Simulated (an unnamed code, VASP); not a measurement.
# AlN in two plane-wave programs, part 2 of 2

Aim: how closely do two programs agree when they are given the same cell, functional and k mesh? The structure shown comes from an earlier run, which isn't shown and may have moved the atoms alone.

VASP 6.6.1 and the unnamed code.

So far: Set-up; the unnamed code: elastic constants, LDA.

## (3) VASP: elastic constants, LDA

Level of this step: LDA; plane waves and PAW (Al, N) (VASP).

The same cell, functional (in two slightly different forms) and mesh now go to VASP, with its own data sets.

Lines of VASP's logs that name or quote its potential files are left out.

Input file INCAR:

```
SYSTEM = AlN
PREC = Accurate
ENCUT = 600
EDIFF = 1E-08
NELM = 120
ISMEAR = 0
SIGMA = 0.01
LREAL = .FALSE.
ALGO = Normal
GGA = CA
NBANDS = 14
LORBIT = 11
LWAVE = .FALSE.
LCHARG = .FALSE.
ISIF = 3
IBRION = 6
NFREE = 2
POTIM = 0.015
NSW = 1
LASPH = .TRUE.
GGA_COMPAT = .FALSE.
EFERMI = MIDGAP
KPAR = 2
```

Input file POSCAR:

```
AlN
1.0
    3.0911089184      0.0000000000      0.0000000000
   -1.5455544592      2.6769788492      0.0000000000
    0.0000000000      0.0000000000      4.9507642041
Al N
2 2
Direct
    0.3333333333      0.6666666667      0.9991087768
    0.6666666667      0.3333333333      0.4991087768
    0.3333333333      0.6666666667      0.3808912232
    0.6666666667      0.3333333333      0.8808912232
```

Input file KPOINTS:

```
Automatic mesh
0
Gamma
9 9 4
0 0 0
```

PAW data sets: Al and N (LDA family, release 64).

Started as:

```
mpirun -np 2 vasp_std
```

Numbers of over 12 decimals in the logs are rounded to 6 here.

Output:

```text
[banner, memory and clock lines left out]
running    2 mpi-ranks, on    1 nodes
 distrk:  each k-point on    1 cores,    2 groups
 distr:  one band on    1 cores,    1 groups

 POSCAR found type information on POSCAR AlN
 POSCAR found :  2 types and       4 ions
 LDA part: xc-table for (Slater(with rela. corr.)+CA(PZ))
 , standard interpolation
 POSCAR, INCAR and KPOINTS ok, starting setup
 FFT: planning ... GRIDC
 FFT: planning ... GRID_SOFT
 FFT: planning ... GRID
 WAVECAR not read
 entering main loop
       N       E                     dE             d eps       ncg     rms          rms(c)
DAV:   1     0.478059287597E+02    0.47806E+02   -0.81101E+03  1008   0.115E+03
DAV:   2    -0.341209951394E+02   -0.81927E+02   -0.75112E+02  1392   0.206E+02
DAV:   3    -0.379516721361E+02   -0.38307E+01   -0.38129E+01  1338   0.455E+01
DAV:   4    -0.379747617608E+02   -0.23090E-01   -0.23087E-01  1146   0.434E+00
DAV:   5    -0.379749906999E+02   -0.22894E-03   -0.22892E-03  1374   0.423E-01    0.124E+01
DAV:   6    -0.329487627925E+02    0.50262E+01   -0.14103E+01  1152   0.276E+01    0.442E+00
DAV:   7    -0.329024484397E+02    0.46314E-01   -0.67869E-01  1182   0.549E+00    0.280E+00
DAV:   8    -0.328470448110E+02    0.55404E-01   -0.81065E-02  1152   0.257E+00    0.386E-01
DAV:   9    -0.328424503426E+02    0.45945E-02   -0.10892E-02  1326   0.747E-01    0.214E-01
DAV:  10    -0.328426269431E+02   -0.17660E-03   -0.88810E-04  1128   0.203E-01    0.103E-01
DAV:  11    -0.328425726805E+02    0.54263E-04   -0.12128E-04  1236   0.867E-02    0.202E-02
DAV:  12    -0.328425722367E+02    0.44378E-06   -0.22561E-06  1284   0.126E-02    0.505E-03
DAV:  13    -0.328425720052E+02    0.23158E-06   -0.11572E-06  1290   0.803E-03    0.960E-04
DAV:  14    -0.328425720071E+02   -0.19669E-08   -0.22645E-08  1168   0.128E-03
   1 F= -.32842572E+02 E0= -.32842572E+02  d E =0.000000E+00
[... from here on, the cycles between the ionic steps are left out ...]
   2 F= -.32829235E+02 E0= -.32829235E+02  d E =0.000000E+00
   3 F= -.32828579E+02 E0= -.32828579E+02  d E =0.000000E+00
  13 F= -.32838804E+02 E0= -.32838804E+02  d E =0.000000E+00
  14 F= -.32840726E+02 E0= -.32840726E+02  d E =0.000000E+00
  15 F= -.32840726E+02 E0= -.32840726E+02  d E =0.000000E+00
  16 F= -.32840029E+02 E0= -.32840029E+02  d E =0.000000E+00
  17 F= -.32840208E+02 E0= -.32840208E+02  d E =0.000000E+00
  18 F= -.32840718E+02 E0= -.32840718E+02  d E =0.000000E+00
  19 F= -.32840718E+02 E0= -.32840718E+02  d E =0.000000E+00
  20 F= -.32840364E+02 E0= -.32840364E+02  d E =0.000000E+00
 Finite differences progress:
  Degree of freedom:  10/ 10
  Displacement:        1/  2
  Total:              19/ 20
 bond charge predicted
       N       E                     dE             d eps       ncg     rms          rms(c)
DAV:   1    -0.328431640762E+02   -0.28003E-02   -0.32613E+00  1204   0.141E+01    0.316E-01
DAV:   2    -0.328411262805E+02    0.20378E-02   -0.22408E-02  1588   0.133E+00    0.142E-01
DAV:   3    -0.328401892291E+02    0.93705E-03   -0.22083E-03  1468   0.456E-01    0.382E-02
DAV:   4    -0.328402051879E+02   -0.15959E-04   -0.46771E-04  1462   0.159E-01    0.231E-02
DAV:   5    -0.328402002058E+02    0.49821E-05   -0.57246E-06  1624   0.236E-02    0.107E-02
DAV:   6    -0.328401993634E+02    0.84245E-06   -0.15202E-06  1362   0.107E-02    0.236E-03
DAV:   7    -0.328401993491E+02    0.14293E-07   -0.13737E-07  1534   0.358E-03    0.106E-03
DAV:   8    -0.328401993473E+02    0.17779E-08   -0.15969E-08  1150   0.135E-03
  21 F= -.32840199E+02 E0= -.32840199E+02  d E =0.000000E+00
 Finite differences progress:
  Degree of freedom:  10/ 10
  Displacement:        2/  2
  Total:              20/ 20
```

Parts of OUTCAR (step 3):

```text
ion  position               nearest neighbor table
   1  0.333  0.667  0.999-   4 1.88   4 1.88   4 1.88   3 1.89   2 3.05   2 3.05   2 3.05   2 3.05
                             2 3.05   2 3.05
   2  0.667  0.333  0.499-   3 1.88   3 1.88   3 1.88   4 1.89   1 3.05   1 3.05   1 3.05   1 3.05
                             1 3.05   1 3.05
   3  0.333  0.667  0.381-   2 1.88   2 1.88   2 1.88   1 1.89
   4  0.667  0.333  0.881-   1 1.88   1 1.88   1 1.88   2 1.89

  LATTYP: Found a hexagonal cell.
 ALAT       =     3.0911089184
 C/A-ratio  =     1.6016142863

 Subroutine GETGRP returns: Found 12 space group operations
 (whereof  6 operations were pure point group operations)

The static configuration has the point symmetry C_3v.
 The point group associated with its full space group is C_6v.

 Found     36 irreducible k-points:

   k-points           NKPTS =     36   k-points in BZ     NKDIM =     36   number of bands    NBANDS=     14

   dimension x,y,z NGX =    28 NGY =   28 NGZ =   40
   dimension x,y,z NGXF=    56 NGYF=   56 NGZF=   80

   ENCUT  =  600.0 eV  44.10 Ry    6.64 a.u.   6.17  6.17  9.89*2*pi/ulx,y,z

   NELECT =      16.0000    total number of electrons

 k-points in reciprocal lattice and weights: Automatic mesh
   0.00000000  0.00000000  0.00000000       0.003
   0.11111111  0.00000000  0.00000000       0.019
   0.22222222  0.00000000  0.00000000       0.019
   0.33333333  0.00000000  0.00000000       0.019
   0.44444444  0.00000000  0.00000000       0.019
   0.11111111  0.11111111  0.00000000       0.019
   0.22222222  0.11111111  0.00000000       0.037
   0.33333333  0.11111111  0.00000000       0.037
   0.44444444  0.11111111  0.00000000       0.019
[...]
0.33333333  0.22222222  0.50000000       0.037
   0.33333333  0.33333333  0.50000000       0.006

 average (electrostatic) potential at core
       1 -69.6633       2 -69.7108       3 -59.6906       4 -59.6962

 E-fermi :   8.2659

 k-point     1 :       0.0000    0.0000    0.0000
  band No.  band energies     occupation
    ...
      4       5.2104      2.00000
      5       5.2104      2.00000
      6       5.8696      2.00000
      7       5.8696      2.00000
      8       6.0543      2.00000
      9      10.4774      0.00000
     10      12.7893      0.00000
     11      16.6888      0.00000
     12      17.1700      0.00000
     13      17.1700      0.00000
    ...

 k-point     2 :       0.1111    0.0000    0.0000
  band No.  band energies     occupation
    ...
      4       4.4906      2.00000
      5       5.0062      2.00000
      6       5.1971      2.00000
      7       5.8429      2.00000
      8       5.9838      2.00000
      9      11.1422      0.00000
     10      13.3920      0.00000
     11      16.0030      0.00000
     12      16.2526      0.00000
     13      17.6253      0.00000
    ...

 k-point     3 :       0.2222    0.0000    0.0000
  band No.  band energies     occupation
    ...
      4       2.9578      2.00000
      5       3.9274      2.00000
      6       4.5886      2.00000
      7       5.7113      2.00000
      8       5.7181      2.00000
      9      12.1933      0.00000
     10      13.8506      0.00000
     11      14.3910      0.00000
     12      15.9309      0.00000
     13      17.8455      0.00000
    ...

[...]
...
      4       3.6406      2.00000
      5       3.8833      2.00000
      6       4.9475      2.00000
      7       5.6023      2.00000
      8       5.8168      2.00000
      9      12.0212      0.00000
     10      14.2062      0.00000
     11      14.9905      0.00000
     12      15.2287      0.00000
     13      17.7791      0.00000
    ...

  Total       -0.0975651     -0.0975651      0.1566093      0.0000000      0.0000000     -0.0000000
  in kB       -3.8156960     -3.8156960      6.1248663      0.0000000      0.0000000     -0.0000000
  external PRESSURE =      -0.5021752 kB  Pullay stress =       0.0000000 kB

  energy-cutoff  :      600.00
  volume of cell :       40.97
      direct lattice vectors                 reciprocal lattice vectors
     3.091108918  0.000000000  0.000000000     0.323508497  0.186777718  0.000000000
    -1.545554459  2.676978849  0.000000000     0.000000000  0.373555436  0.000000000
     0.000000000  0.000000000  4.950764204     0.000000000  0.000000000  0.201989018

 POSITION                                       TOTAL-FORCE (eV/Angst)
 -----------------------------------------------------------------------------------
     -0.00000      1.78465      4.94635        -0.000000      0.000000     -0.110521
      1.54555      0.89233      2.47097         0.000000      0.000000     -0.101710
     -0.00000      1.78465      1.87070         0.000000     -0.000000      0.316543
      1.54555      0.89233      4.36108        -0.000000     -0.000000     -0.104312
 -----------------------------------------------------------------------------------
    total drift:                               -0.000000     -0.000000     -0.000674

  FREE ENERGIE OF THE ION-ELECTRON SYSTEM (eV)
  ---------------------------------------------------
  free  energy   TOTEN  =       -32.8401993473 eV

  energy  without entropy=      -32.8401993473  energy(sigma->0) =      -32.84019935

  SYMMETRIZED ELASTIC MODULI (kBar)
 Direction    XX          YY          ZZ          XY          YZ          ZX
 --------------------------------------------------------------------------------
 XX        4749.0116   1071.0843    665.7642      0.0000      0.0000      0.0000
 YY        1071.0843   4749.0116    665.7642      0.0000     -0.0000     -0.0000
 ZZ         665.7642    665.7642   4716.8296      0.0000      0.0000      0.0000
 XY           0.0000      0.0000      0.0000   1838.9636      0.0000      0.0000
 YZ           0.0000     -0.0000      0.0000      0.0000   1310.0955      0.0000
 ZX           0.0000      0.0000      0.0000      0.0000      0.0000   1310.0955
 --------------------------------------------------------------------------------

 Eigenvectors and eigenvalues of the dynamical matrix
 ----------------------------------------------------

   1 f  =   21.922536 THz   137.743358 2PiTHz  731.257100 cm-1    90.664284 meV
             X         Y         Z           dx          dy          dz
     -0.000000  1.784653  4.946352     0.000000   -0.000000    0.006968
      1.545554  0.892326  2.470970     0.000000   -0.000000   -0.006968
     -0.000000  1.784653  1.885703    -0.000000    0.000000   -0.707072
      1.545554  0.892326  4.361085    -0.000000    0.000000    0.707072

   2 f  =   20.432443 THz   128.380829 2PiTHz  681.552952 cm-1    84.501758 meV
             X         Y         Z           dx          dy          dz
     -0.000000  1.784653  4.946352    -0.000071   -0.413288    0.000000
      1.545554  0.892326  2.470970    -0.000071   -0.413288    0.000000
     -0.000000  1.784653  1.885703     0.000099    0.573753    0.000000
      1.545554  0.892326  4.361085     0.000099    0.573753   -0.000000

   3 f  =   20.432443 THz   128.380829 2PiTHz  681.552952 cm-1    84.501758 meV
             X         Y         Z           dx          dy          dz
     -0.000000  1.784653  4.946352    -0.413288    0.000071   -0.000000
      1.545554  0.892326  2.470970    -0.413288    0.000071   -0.000000
     -0.000000  1.784653  1.885703     0.573753   -0.000099    0.000000
      1.545554  0.892326  4.361085     0.573753   -0.000099    0.000000

   4 f  =   20.106791 THz   126.334691 2PiTHz  670.690339 cm-1    83.154967 meV
             X         Y         Z           dx          dy          dz
     -0.000000  1.784653  4.946352    -0.000143   -0.382782    0.000000
      1.545554  0.892326  2.470970     0.000143    0.382782    0.000000
     -0.000000  1.784653  1.885703    -0.000222   -0.594540    0.000000
      1.545554  0.892326  4.361085     0.000222    0.594540   -0.000000

   5 f  =   20.106791 THz   126.334691 2PiTHz  670.690339 cm-1    83.154967 meV
             X         Y         Z           dx          dy          dz
     -0.000000  1.784653  4.946352    -0.382782    0.000143   -0.000000
      1.545554  0.892326  2.470970     0.382782   -0.000143   -0.000000
     -0.000000  1.784653  1.885703    -0.594540    0.000222    0.000000
      1.545554  0.892326  4.361085     0.594540   -0.000222    0.000000

   6 f  =   18.721133 THz   117.628348 2PiTHz  624.469780 cm-1    77.424350 meV
             X         Y         Z           dx          dy          dz
     -0.000000  1.784653  4.946352    -0.000000    0.000000    0.413307
      1.545554  0.892326  2.470970     0.000000   -0.000000    0.413307
     -0.000000  1.784653  1.885703    -0.000000    0.000000   -0.573740
      1.545554  0.892326  4.361085     0.000000   -0.000000   -0.573740

   7 f  =   16.602422 THz   104.316092 2PiTHz  553.797175 cm-1    68.662068 meV
             X         Y         Z           dx          dy          dz
     -0.000000  1.784653  4.946352     0.000000   -0.000000   -0.707072
      1.545554  0.892326  2.470970    -0.000000    0.000000    0.707072
     -0.000000  1.784653  1.885703     0.000000    0.000000   -0.006968
      1.545554  0.892326  4.361085    -0.000000   -0.000000    0.006968

   8 f  =    7.170580 THz    45.054081 2PiTHz  239.184796 cm-1    29.655122 meV
             X         Y         Z           dx          dy          dz
     -0.000000  1.784653  4.946352    -0.000281    0.594540    0.000000
      1.545554  0.892326  2.470970     0.000281   -0.594540    0.000000
     -0.000000  1.784653  1.885703     0.000181   -0.382782    0.000000
      1.545554  0.892326  4.361085    -0.000181    0.382782    0.000000

   9 f  =    7.170580 THz    45.054081 2PiTHz  239.184796 cm-1    29.655122 meV
             X         Y         Z           dx          dy          dz
     -0.000000  1.784653  4.946352    -0.594540   -0.000281    0.000000
      1.545554  0.892326  2.470970     0.594540    0.000281    0.000000
     -0.000000  1.784653  1.885703     0.382782    0.000181    0.000000
      1.545554  0.892326  4.361085    -0.382782   -0.000181    0.000000

  10 f/i=    0.000142 THz     0.000890 2PiTHz    0.004725 cm-1     0.000586 meV
             X         Y         Z           dx          dy          dz
     -0.000000  1.784653  4.946352     0.000000    0.000000   -0.573740
      1.545554  0.892326  2.470970     0.000000    0.000000   -0.573740
     -0.000000  1.784653  1.885703     0.000000    0.000000   -0.413307
      1.545554  0.892326  4.361085     0.000000    0.000000   -0.413307

  11 f/i=    0.000496 THz     0.003116 2PiTHz    0.016544 cm-1     0.002051 meV
             X         Y         Z           dx          dy          dz
     -0.000000  1.784653  4.946352     0.570041    0.065158    0.000000
      1.545554  0.892326  2.470970     0.570041    0.065158    0.000000
     -0.000000  1.784653  1.885703     0.410615    0.046935    0.000000
      1.545554  0.892326  4.361085     0.410615    0.046935    0.000000

  12 f/i=    0.000496 THz     0.003116 2PiTHz    0.016544 cm-1     0.002051 meV
             X         Y         Z           dx          dy          dz
     -0.000000  1.784653  4.946352    -0.065158    0.570041    0.000000
      1.545554  0.892326  2.470970    -0.065158    0.570041    0.000000
     -0.000000  1.784653  1.885703    -0.046935    0.410615    0.000000
      1.545554  0.892326  4.361085    -0.046935    0.410615    0.000000

 ELASTIC MODULI CONTR FROM IONIC RELAXATION (kBar)
 Direction    XX          YY          ZZ          XY          YZ          ZX
 --------------------------------------------------------------------------------
 XX        -782.5762    372.1404    453.6896     -0.0000     -0.0000     -0.0000
 YY         372.1404   -782.5762    453.6896      0.0000      0.0000      0.0000
 ZZ         453.6896    453.6896  -1003.0033      0.0000     -0.0000      0.0000
 XY          -0.0000      0.0000      0.0000   -577.3583     -0.0000      0.0000
 YZ          -0.0000      0.0000     -0.0000     -0.0000   -159.6442      0.0000
 ZX          -0.0000      0.0000      0.0000      0.0000      0.0000   -159.6442
 --------------------------------------------------------------------------------

 TOTAL ELASTIC MODULI (kBar)
 Direction    XX          YY          ZZ          XY          YZ          ZX
 --------------------------------------------------------------------------------
 XX        3966.4354   1443.2248   1119.4538     -0.0000     -0.0000     -0.0000
 YY        1443.2248   3966.4354   1119.4538      0.0000      0.0000      0.0000
 ZZ        1119.4538   1119.4538   3713.8263      0.0000     -0.0000      0.0000
 XY          -0.0000      0.0000      0.0000   1261.6053     -0.0000      0.0000
 YZ          -0.0000      0.0000     -0.0000     -0.0000   1150.4514      0.0000
 ZX          -0.0000      0.0000      0.0000      0.0000      0.0000   1150.4514
 --------------------------------------------------------------------------------

 total charge
# of ion       s       p       d       tot
------------------------------------------
    1        0.378   0.461   0.000   0.839
    2        0.378   0.461   0.000   0.839
    3        1.208   2.623   0.000   3.832
    4        1.208   2.623   0.000   3.832
--------------------------------------------------
tot          3.173   6.169   0.000   9.342

[... 1 further part left out ...]
```

CONTCAR:

```
AlN
   1.00000000000000
     3.0911089183999998    0.0000000000000000    0.0000000000000000
    -1.5455544591999999    2.6769788492000002    0.0000000000000000
     0.0000000000000000    0.0000000000000000    4.9507642041000004
  Al              N
     2     2
Direct
     0.3333333332999970    0.6666666667000030    0.9991087768000000
     0.6666666667000030    0.3333333332999970    0.4991087768000000
     0.3333333332999970    0.6666666667000029    0.3778613879298077
     0.6666666667000030    0.3333333332999970    0.8808912232000026
```

Levels, forces or a CONTCAR printed for this step are those of its last displaced cell, not of the structure at rest.

## (4) Comparison

Known differences besides the potentials themselves: the two LDA forms differ slightly; fixed occupations in the unnamed code, narrow Gaussian smearing in VASP; the cutoff is 1387.78 eV in the unnamed code and 600 eV in VASP; VASP's log shows a relativistic correction to its local exchange, the unnamed code's none; VASP takes each elastic constant from one size of strain, the unnamed code from those that its log lists. Total energies have different zeros and are not compared.

Both answers:

| quantity | unnamed code | VASP | difference |
| --- | --- | --- | --- |
| C11 (GPa) | 391.7 | 396.6 | -1.26 % |
| C22 (GPa) | 391.7 | 396.6 | -1.26 % |
| C33 (GPa) | 368.4 | 371.4 | -0.80 % |
| C12 (GPa) | 133.9 | 144.3 | -7.24 % |
| C13 (GPa) | 102.5 | 112.0 | -8.41 % |
| C23 (GPa) | 102.5 | 112.0 | -8.41 % |
| C44 (GPa) | 117.3 | 115.0 | +1.99 % |
| C55 (GPa) | 117.3 | 115.0 | +1.99 % |
| C66 (GPa) | 128.9 | 126.2 | +2.17 % |

## (5) Results

```json
{
 "difference in C13 (elastic constants, LDA)": "-8.4 %"
}
```

The difference in C13 is -8.4 % (elastic constants, LDA), beyond the 5 % picked in this series as the mark of a large difference. Such differences can come from data sets, numerical settings and the points named under the comparisons, not from the functional's error against experiment.

[Lines on the potential files, build, host, timing and source positions are cut from VASP's logs without a mark.]

[Logs are printed without paths, hosts, clocks, repeated set-up lines and the standing remarks that a program may print on its own settings, such as how far it seeks lower states.]

[Hosts, paths, dates, database ids (printed as entryN), source tags and the programs' standing remarks are cut or masked in the printed files.]

[VASP runs that did not converge can be left out without a line of their own.]
